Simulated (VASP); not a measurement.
# LaMgTl (P-62m) in VASP: further runs

The runs below take LaMgTl through single point, with r2SCAN.

Program: VASP 6.6.1. These are calculated values, not measurements. Logs are shortened: lines on timing, memory, paths and dates and some standing lists are left out, and cuts for length are marked.

### 1 The cell of the first run

The structure is hexagonal, space group P-62m (No. 189). Conventional cell: a = 7.696 Å, b = 7.696 Å, c = 4.728 Å, α = 90.00°, β = 90.00°, γ = 120.00°. Within 4.5 Å of La (site symmetry m2m) lie 6 Tl at 3.28 to 4.42 Å and 6 Mg at 3.49 to 3.70 Å and 4 La at 3.97 Å. Mg (site symmetry m2m) has 4 Tl at 2.99 to 3.00 Å and 2 Mg at 3.20 Å and 6 La at 3.49 to 3.70 Å within 3.9 Å. Tl (site symmetry -62m) has 6 Mg at 3.00 Å and 3 La at 3.28 Å within 4.0 Å. Tl (site symmetry -6) has 3 Mg at 2.99 Å and 6 La at 3.29 Å within 3.9 Å.

### 2 Single point, r2SCAN

POSCAR reads:

```
LaMgTl
1.0
    7.6957019881      0.0000000029      0.0000000000
   -3.8478509965      6.6646734202      0.0000000000
    0.0000000000      0.0000000000      4.7281275200
La Mg Tl
3 3 3
Direct
    0.4259246230      0.0000000000      0.0000000000
    0.5740753770      0.5740753770      0.0000000000
    0.0000000000      0.4259246230      0.0000000000
    0.7595858815      0.0000000000      0.5000000000
    0.2404141185      0.2404141185      0.5000000000
    0.0000000000      0.7595858815      0.5000000000
    0.0000000000      0.0000000000      0.0000000000
    0.6666666667      0.3333333333      0.5000000000
    0.3333333333      0.6666666667      0.5000000000
```

INCAR.step1 reads:

```
ALGO = Normal ; EDIFF = 1E-4
ENCUT = 520 ; GGA = PE
ISMEAR = -1 ; LASPH = T
LCHARG = F ; LREAL = F
LWAVE = T ; NBANDS = 49
NELM = 100 ; PREC = Accurate
SIGMA = 0.1
```

INCAR.step2 reads:

```
ALGO = Normal ; EDIFF = 1E-6
ENCUT = 520 ; ISIF = 2
ISMEAR = -1 ; ISTART = 1
LASPH = T ; LCHARG = F
LMIXTAU = T ; LREAL = F
LWAVE = F ; METAGGA = R2SCAN
NBANDS = 49 ; NELM = 100
PREC = Accurate ; SIGMA = 0.1
```

KPOINTS reads:

```
k-points
0
Gamma
  5 5 7
```

Potentials or basis: VASP PAW PBE potentials, release 64 (La, Mg, Tl_d).

Command:

```bash
> cat potpaw_PBE.64/La/POTCAR potpaw_PBE.64/Mg/POTCAR potpaw_PBE.64/Tl_d/POTCAR > POTCAR
> cp INCAR.step1 INCAR
> mpirun -np 1 vasp_std > vasp.out
> cp INCAR.step2 INCAR
> mpirun -np 1 vasp_std > vasp.out
```

OUTCAR:

```text
EDIFF = 1E-6
   ENCUT = 520
   ISIF = 2
   ISMEAR = -1
   ISTART = 1
   LASPH = T
   LREAL = F
   METAGGA = R2SCAN
   NELM = 100
   PREC = Accurate

 ion  position               nearest neighbor table
   1  0.426  0.000  0.000-   7 3.28   9 3.29   9 3.29   8 3.29   8 3.29   4 3.49   4 3.49
   2  0.574  0.574  0.000-   7 3.28   8 3.29   8 3.29   9 3.29   9 3.29   5 3.49   5 3.49
   3  0.000  0.426  0.000-   7 3.28   8 3.29   8 3.29   9 3.29   9 3.29   6 3.49   6 3.49
   4  0.760  0.000  0.500-   8 2.99   9 2.99   7 3.00   7 3.00   6 3.20   5 3.20   1 3.49   1 3.49

   5  0.240  0.240  0.500-   9 2.99   8 2.99   7 3.00   7 3.00   6 3.20   4 3.20   2 3.49   2 3.49

   6  0.000  0.760  0.500-   9 2.99   8 2.99   7 3.00   7 3.00   4 3.20   5 3.20   3 3.49   3 3.49

   7  0.000  0.000  0.000-   6 3.00   6 3.00   4 3.00   4 3.00   5 3.00   5 3.00   3 3.28   1 3.28
                             2 3.28
   8  0.667  0.333  0.500-   4 2.99   6 2.99   5 2.99   3 3.29   3 3.29   1 3.29   1 3.29   2 3.29
                             2 3.29
   9  0.333  0.667  0.500-   6 2.99   4 2.99   5 2.99   1 3.29   1 3.29   3 3.29   3 3.29   2 3.29
                             2 3.29

  LATTYP: Found a hexagonal cell.
 ALAT       =     7.6957019881
 C/A-ratio  =     0.6143854748

  Lattice vectors:

 A1 = (   7.6957019881,   0.0000000029,   0.0000000000)
 A2 = (  -3.8478509965,   6.6646734202,   0.0000000000)
 A3 = (   0.0000000000,   0.0000000000,   4.7281275200)

Analysis of symmetry for initial positions (statically):
=====================================================================
 Subroutine PRICEL returns:
 Original cell was already a primitive cell.

 Routine SETGRP: Setting up the symmetry group for a
 hexagonal supercell.

 Subroutine GETGRP returns: Found 12 space group operations
 (whereof 12 operations were pure point group operations)
 out of a pool of 24 trial point group operations.

The static configuration has the point symmetry D_3h.

Analysis of symmetry for dynamics (positions and initial velocities):
=====================================================================
 Subroutine PRICEL returns:
 Original cell was already a primitive cell.

 Routine SETGRP: Setting up the symmetry group for a
 hexagonal supercell.

 Subroutine GETGRP returns: Found 12 space group operations
 (whereof 12 operations were pure point group operations)
 out of a pool of 24 trial point group operations.

The dynamic configuration has the point symmetry D_3h.

 Subroutine INISYM returns: Found 12 space group operations
 (whereof 12 operations are pure point group operations),
 and found     1 'primitive' translations

----------------------------------------------------------------------------------------

                                     Primitive cell

  volume of cell :     242.5025

  direct lattice vectors                    reciprocal lattice vectors
     7.695701988  0.000000003  0.000000000     0.129942662  0.075022431  0.000000000
    -3.847850997  6.664673420  0.000000000    -0.000000000  0.150044861  0.000000000
     0.000000000  0.000000000  4.728127520     0.000000000  0.000000000  0.211500218

  length of vectors
     7.695701988  7.695701988  4.728127520     0.150044861  0.150044861  0.211500218

  position of ions in fractional coordinates (direct lattice)
     0.425924623  0.000000000  0.000000000
     0.574075377  0.574075377  0.000000000
     1.000000000  0.425924623  0.000000000
     0.759585882  0.000000000  0.500000000
     0.240414118  0.240414118  0.500000000
     1.000000000  0.759585882  0.500000000
     0.000000000  0.000000000  0.000000000
     0.666666667  0.333333333  0.500000000
     0.333333333  0.666666667  0.500000000

  ion indices of the primitive-cell ions
   primitive index   ion index
                 1           1
                 2           2
                 3           3
                 4           4
                 5           5
                 6           6
                 7           7
                 8           8
                 9           9

----------------------------------------------------------------------------------------

 KPOINTS: k-points

Automatic generation of k-mesh.
 Grid dimensions read from file:
 generate k-points for:    5    5    7

 Generating k-lattice:

  Cartesian coordinates                     Fractional coordinates (reciprocal lattice)
     0.025988532  0.015004486  0.000000000     0.200000000  0.000000000  0.000000000
    -0.000000000  0.030008972  0.000000000     0.000000000  0.200000000  0.000000000
     0.000000000  0.000000000  0.030214317     0.000000000  0.000000000  0.142857143

  Length of vectors
     0.030008972  0.030008972  0.030214317

  Shift w.r.t. Gamma in fractional coordinates (k-lattice)
     0.000000000  0.000000000  0.000000000

 Subroutine IBZKPT returns following result:
 ===========================================

 Found     20 irreducible k-points:

 Following reciprocal coordinates:
            Coordinates               Weight
  0.000000  0.000000  0.000000      1.000000
  0.200000  0.000000  0.000000      6.000000
  0.400000 -0.000000  0.000000      6.000000
  0.200000  0.200000  0.000000      6.000000
  0.400000  0.200000  0.000000      6.000000
  0.000000  0.000000  0.142857      2.000000
[... 12 lines left out ...]
  0.200000  0.200000  0.428571     12.000000
  0.400000  0.200000  0.428571     12.000000
   k-points           NKPTS =     20   k-points in BZ     NKDIM =     20   number of bands    NBANDS=     49
   number of dos      NEDOS =    301   number of ions     NIONS =      9
   total plane-waves  NPLWV = 129600
   dimension x,y,z NGX =    60 NGY =   60 NGZ =   36
   dimension x,y,z NGXF=   120 NGYF=  120 NGZF=   72
   ions per type =               3   3   3
   NGX,Y,Z   is equivalent  to a cutoff of  12.96, 12.96, 12.66 a.u.
   NGXF,Y,Z  is equivalent  to a cutoff of  25.92, 25.92, 25.32 a.u.
 SYSTEM =  unknown system
   PREC   = accura    normal or accurate (medium, high low for compatibility)
   ISTART =      1    job   : 0-new  1-cont  2-samecut
   ICHARG =      0    charge: 1-file 2-atom 10-const
   ISPIN  =      1    spin polarized calculation?
   LNONCOLLINEAR =      F non collinear calculations
   LSORBIT =      F    spin-orbit coupling
   LASPH  =      T    aspherical Exc in radial PAW
   ENCUT  =  520.0 eV  38.22 Ry    6.18 a.u.  14.31 14.31  8.79*2*pi/ulx,y,z
   NELM   =    100;   NELMIN=  2; NELMDL=  0     # of ELM steps
   EDIFF  = 0.1E-05   stopping-criterion for ELM
   LREAL  =      F    real-space projection
   EDIFFG = 0.1E-04   stopping-criterion for IOM
   NSW    =      0    number of steps for IOM
   IBRION =     -1    ionic relax: 0-MD 1-quasi-New 2-CG
   NFREE  =      0    steps in history (QN), initial steepest desc. (CG)
   ISIF   =      2    stress and relaxation
   ISYM   =      2    0-nonsym 1-usesym 2-fastsym
   POTIM  = 0.5000    time-step for ionic-motion
   TEBEG  =    0.0;   TEEND  =   0.0 temperature during run
   PSTRESS=    0.0 pullay stress
   NELECT =      78.0000    total number of electrons
   NUPDOWN=      -1.0000    fix difference up-down
   EMIN   =  10.00;   EMAX   =-10.00  energy-range for DOS
   EFERMI =   0.00;   METHOD = LEGACY
   ISMEAR =    -1;   SIGMA  =   0.10  broadening in eV -4-tet -1-fermi 0-gaus
   EFERMI_NEDOS =   21; number of points for ismear=-14 and -15
   IALGO  =     38    algorithm
   IMIX   =      4    mixing-type and parameters
     AMIX     =   0.40;   BMIX     =  1.00
     AMIX_MAG =   1.60;   BMIX_MAG =  1.00
  volume/ion in A,a.u.               =      26.94       181.83
  Fermi-wavevector in a.u.,A,eV,Ry     =   1.121676  2.119661 17.118279  1.258158
  Thomas-Fermi vector in A             =   2.258332
   LORBIT       =      0    0 simple, 1 ext, 2 COOP (PROOUT), +10 PAW based schemes
   METAGGA = R2SCAN    functional components
   LHFCALC =     F    Hartree Fock is set to
   AEXX    =    0.0000 exact exchange contribution
   IVDW    =     0    specifies the selected vdW correction
   LEPSILON=     F    determine dielectric tensor
   LRPA    =     F    only Hartree local field effects (RPA)
 non-spin polarized calculation
  energy-cutoff  :      520.00
  volume of cell :      242.50
 maximum number of plane-waves:      6594
 NGX is ok and might be reduce to    60
   NGX = 29   NGY = 29   NGZ = 17

 number of electron      77.9999995 magnetization

 Free energy of the ion-electron system (eV)
  ---------------------------------------------------
  ext. energy  EPLUGINS =         0.00000000
  ---------------------------------------------------
  free energy    TOTEN  =      -265.48429591 eV

  energy without entropy =     -265.40897877  energy(sigma->0) =     -265.44663734

 E-fermi :   7.0093     XC(G=0): -10.5344

 val. band max:        6.9839665822   @ k =   0.2000   0.0000   0.0000
 cond. band min:       7.0215834695   @ k =   0.2000   0.2000   0.0000
 fundamental gap:      0.0376168873
 Fermi energy:         7.0093133228

 k-point     1 :       0.0000    0.0000    0.0000
  band No.  band energies     occupation
      1     -27.1817      2.00000
      2     -27.1272      2.00000
      3     -27.1272      2.00000
      4     -10.8322      2.00000
      5     -10.6811      2.00000
      6     -10.6811      2.00000
[... 41 lines left out ...]
     48       8.6514      0.00000
     49       8.7853      0.00000

 k-point     2 :       0.2000    0.0000    0.0000
  band No.  band energies     occupation
      1     -27.1771      2.00000
      2     -27.1318      2.00000
      3     -27.1273      2.00000
      4     -10.8091      2.00000
      5     -10.6834      2.00000
      6     -10.6362      2.00000
[... 928 lines left out ...]
 k-point    20 :       0.4000    0.2000    0.4286
  band No.  band energies     occupation
      1     -27.1553      2.00000
      2     -27.1447      2.00000
      3     -27.1243      2.00000
      4     -10.6992      2.00000
      5     -10.6153      2.00000
      6     -10.6107      2.00000
[... 41 lines left out ...]
     48       8.8502      0.00000
     49       9.0563      0.00000

------------------------ aborting loop because EDIFF is reached ----------------------------------------

  FORCE on cell =-STRESS in cart. coord.  units (eV):
  Direction    XX          YY          ZZ          XY          YZ          ZX
  --------------------------------------------------------------------------------------
  -------------------------------------------------------------------------------------
  Total        4.8541459      4.8541459      5.4038672      0.0000000      0.0000000      0.0000000
  in kB       32.0706018     32.0706018     35.7025268      0.0000000      0.0000000      0.0000000
  external PRESSURE =      33.2812435 kB  Pullay stress =       0.0000000 kB

 VOLUME and BASIS-vectors are now :
 -----------------------------------------------------------------------------
  energy-cutoff  :      520.00
  volume of cell :      242.50
      direct lattice vectors                 reciprocal lattice vectors
     7.695701988  0.000000003  0.000000000     0.129942662  0.075022431  0.000000000
    -3.847850997  6.664673420  0.000000000    -0.000000000  0.150044861  0.000000000
     0.000000000  0.000000000  4.728127520     0.000000000  0.000000000  0.211500218

 POSITION                                       TOTAL-FORCE (eV/Angst)
 -----------------------------------------------------------------------------------
      3.27779      0.00000      0.00000        -0.013299     -0.000000      0.000000
      2.20896      3.82602      0.00000         0.006649      0.011517      0.000000
     -1.63889      2.83865      0.00000         0.006649     -0.011517      0.000000
      5.84555      0.00000      2.36406         0.007506      0.000000      0.000000
      0.92508      1.60228      2.36406        -0.003753     -0.006501     -0.000000
     -2.92277      5.06239      2.36406        -0.003753      0.006501     -0.000000
      0.00000      0.00000      0.00000         0.000000     -0.000000      0.000000
      3.84785      2.22156      2.36406         0.000000     -0.000000      0.000000
     -0.00000      4.44312      2.36406        -0.000000     -0.000000      0.000000
 -----------------------------------------------------------------------------------
    total drift:                                0.000001      0.000001      0.000000

  FREE ENERGIE OF THE ION-ELECTRON SYSTEM (eV)
  ---------------------------------------------------
  free  energy   TOTEN  =      -265.4842959092 eV

  energy  without entropy=     -265.4089787677  energy(sigma->0) =     -265.44663734
```

Run time: 17 min. Hardware: 1 thread of Intel Xeon 6975P-C (Granite Rapids), shared host; peak memory 0.5 GiB.

What came out:

| Item | Value |
| --- | --- |
| Free energy | -265.4843 eV |
| Pressure | 3.3 GPa |
| Largest force | 0.013 eV/Å |
| Band gap on the k mesh | zero (bands 39 and 40 overlap by 0.08 eV) |

Forces on the atoms (eV/Å):
```
La  -0.013  0.000  0.000
La   0.007  0.012  0.000
La   0.007 -0.012  0.000
Mg   0.008  0.000  0.000
Mg  -0.004 -0.007  0.000
Mg  -0.004  0.007  0.000
Tl   0.000  0.000  0.000
Tl   0.000  0.000  0.000
Tl   0.000  0.000  0.000
```

Stress tensor (GPa, compression positive):
```
3.21 0.00 0.00
0.00 3.21 0.00
0.00 0.00 3.57
```

Caveat: the cell stands under pressure; the PAW data sets were made with another functional, which shifts forces and pressure a little; spin-orbit coupling is left out, which moves the levels of the heavy elements.

### 3 Single point, r2SCAN

This run uses another cell than the first one, of 27.52 Å³/atom.

POSCAR reads:

```
LaMgTl
1.0
    7.7498988603      0.0000000000      0.0000000000
   -3.8749494301      6.7116092898      0.0000000000
    0.0000000000      0.0000000000      4.7614252900
La Mg Tl
3 3 3
Direct
    0.4254076948      0.0000000000      0.0000000000
    0.5745923052      0.5745923052      0.0000000000
    0.0000000000      0.4254076948      0.0000000000
    0.7593194298      0.0000000000      0.5000000000
    0.2406805702      0.2406805702      0.5000000000
    0.0000000000      0.7593194298      0.5000000000
    0.0000000000      0.0000000000      0.0000000000
    0.6666666667      0.3333333333      0.5000000000
    0.3333333333      0.6666666667      0.5000000000
```

INCAR.step1 reads:

```
ALGO = Normal ; EDIFF = 1E-4
ENCUT = 520 ; GGA = PE
ISMEAR = -1 ; LASPH = True
LCHARG = False ; LREAL = False
LWAVE = True ; NBANDS = 49
NELM = 60 ; PREC = Accurate
SIGMA = 0.1
```

INCAR.step2 reads:

```
ALGO = Normal ; EDIFF = 1E-6
ENCUT = 520 ; ISIF = 2
ISMEAR = -1 ; ISTART = 1
LASPH = True ; LCHARG = False
LMIXTAU = True ; LREAL = False
LWAVE = False ; METAGGA = R2SCAN
NBANDS = 49 ; NELM = 60
PREC = Accurate ; SIGMA = 0.1
```

KPOINTS is that of step 2.

Potentials or basis: VASP PAW PBE potentials, release 64 (La, Mg, Tl_d).

Command:

```bash
> cat potpaw_PBE.64/La/POTCAR potpaw_PBE.64/Mg/POTCAR potpaw_PBE.64/Tl_d/POTCAR > POTCAR
> cp INCAR.step1 INCAR
> mpirun -np 1 vasp_std > vasp.out
> cp INCAR.step2 INCAR
> mpirun -np 1 vasp_std > vasp.out
```

Run time: 18 min. Hardware: 1 thread of Intel Xeon 6975P-C (Granite Rapids), shared host; peak memory 0.51 GiB.

The run converged. Its results:

```yaml
Free_energy: -265.5717 eV
Pressure: 2.0 GPa
Largest_force: 0.006 eV/Å
Band_gap_on_the_k_mesh: zero (bands 39 and 40 overlap by 0.07 eV)
```

Forces in eV/Å, atoms in the order of the input:
```
La  -0.006  0.000  0.000
La   0.003  0.005  0.000
La   0.003 -0.005  0.000
Mg   0.006  0.000  0.000
Mg  -0.003 -0.005  0.000
Mg  -0.003  0.005  0.000
Tl   0.000  0.000  0.000
Tl   0.000  0.000  0.000
Tl   0.000  0.000  0.000
```

Stress tensor (GPa, compression positive):
```
1.97 0.00 0.00
0.00 1.97 0.00
0.00 0.00 2.17
```

Levels at points of the mesh, in eV from the Fermi level:
```
           k point  band 37  band 38  band 39  band 40  band 41  band 42
(0.00, 0.00, 0.00)    -0.48     0.09     0.09     0.56     0.62     0.62
```

Caveat: the PAW data sets were made with another functional, which shifts forces and pressure a little; spin-orbit coupling is left out, which moves the levels of the heavy elements.

The gap in the log of VASP goes by the Fermi energy; the results here count the filled bands.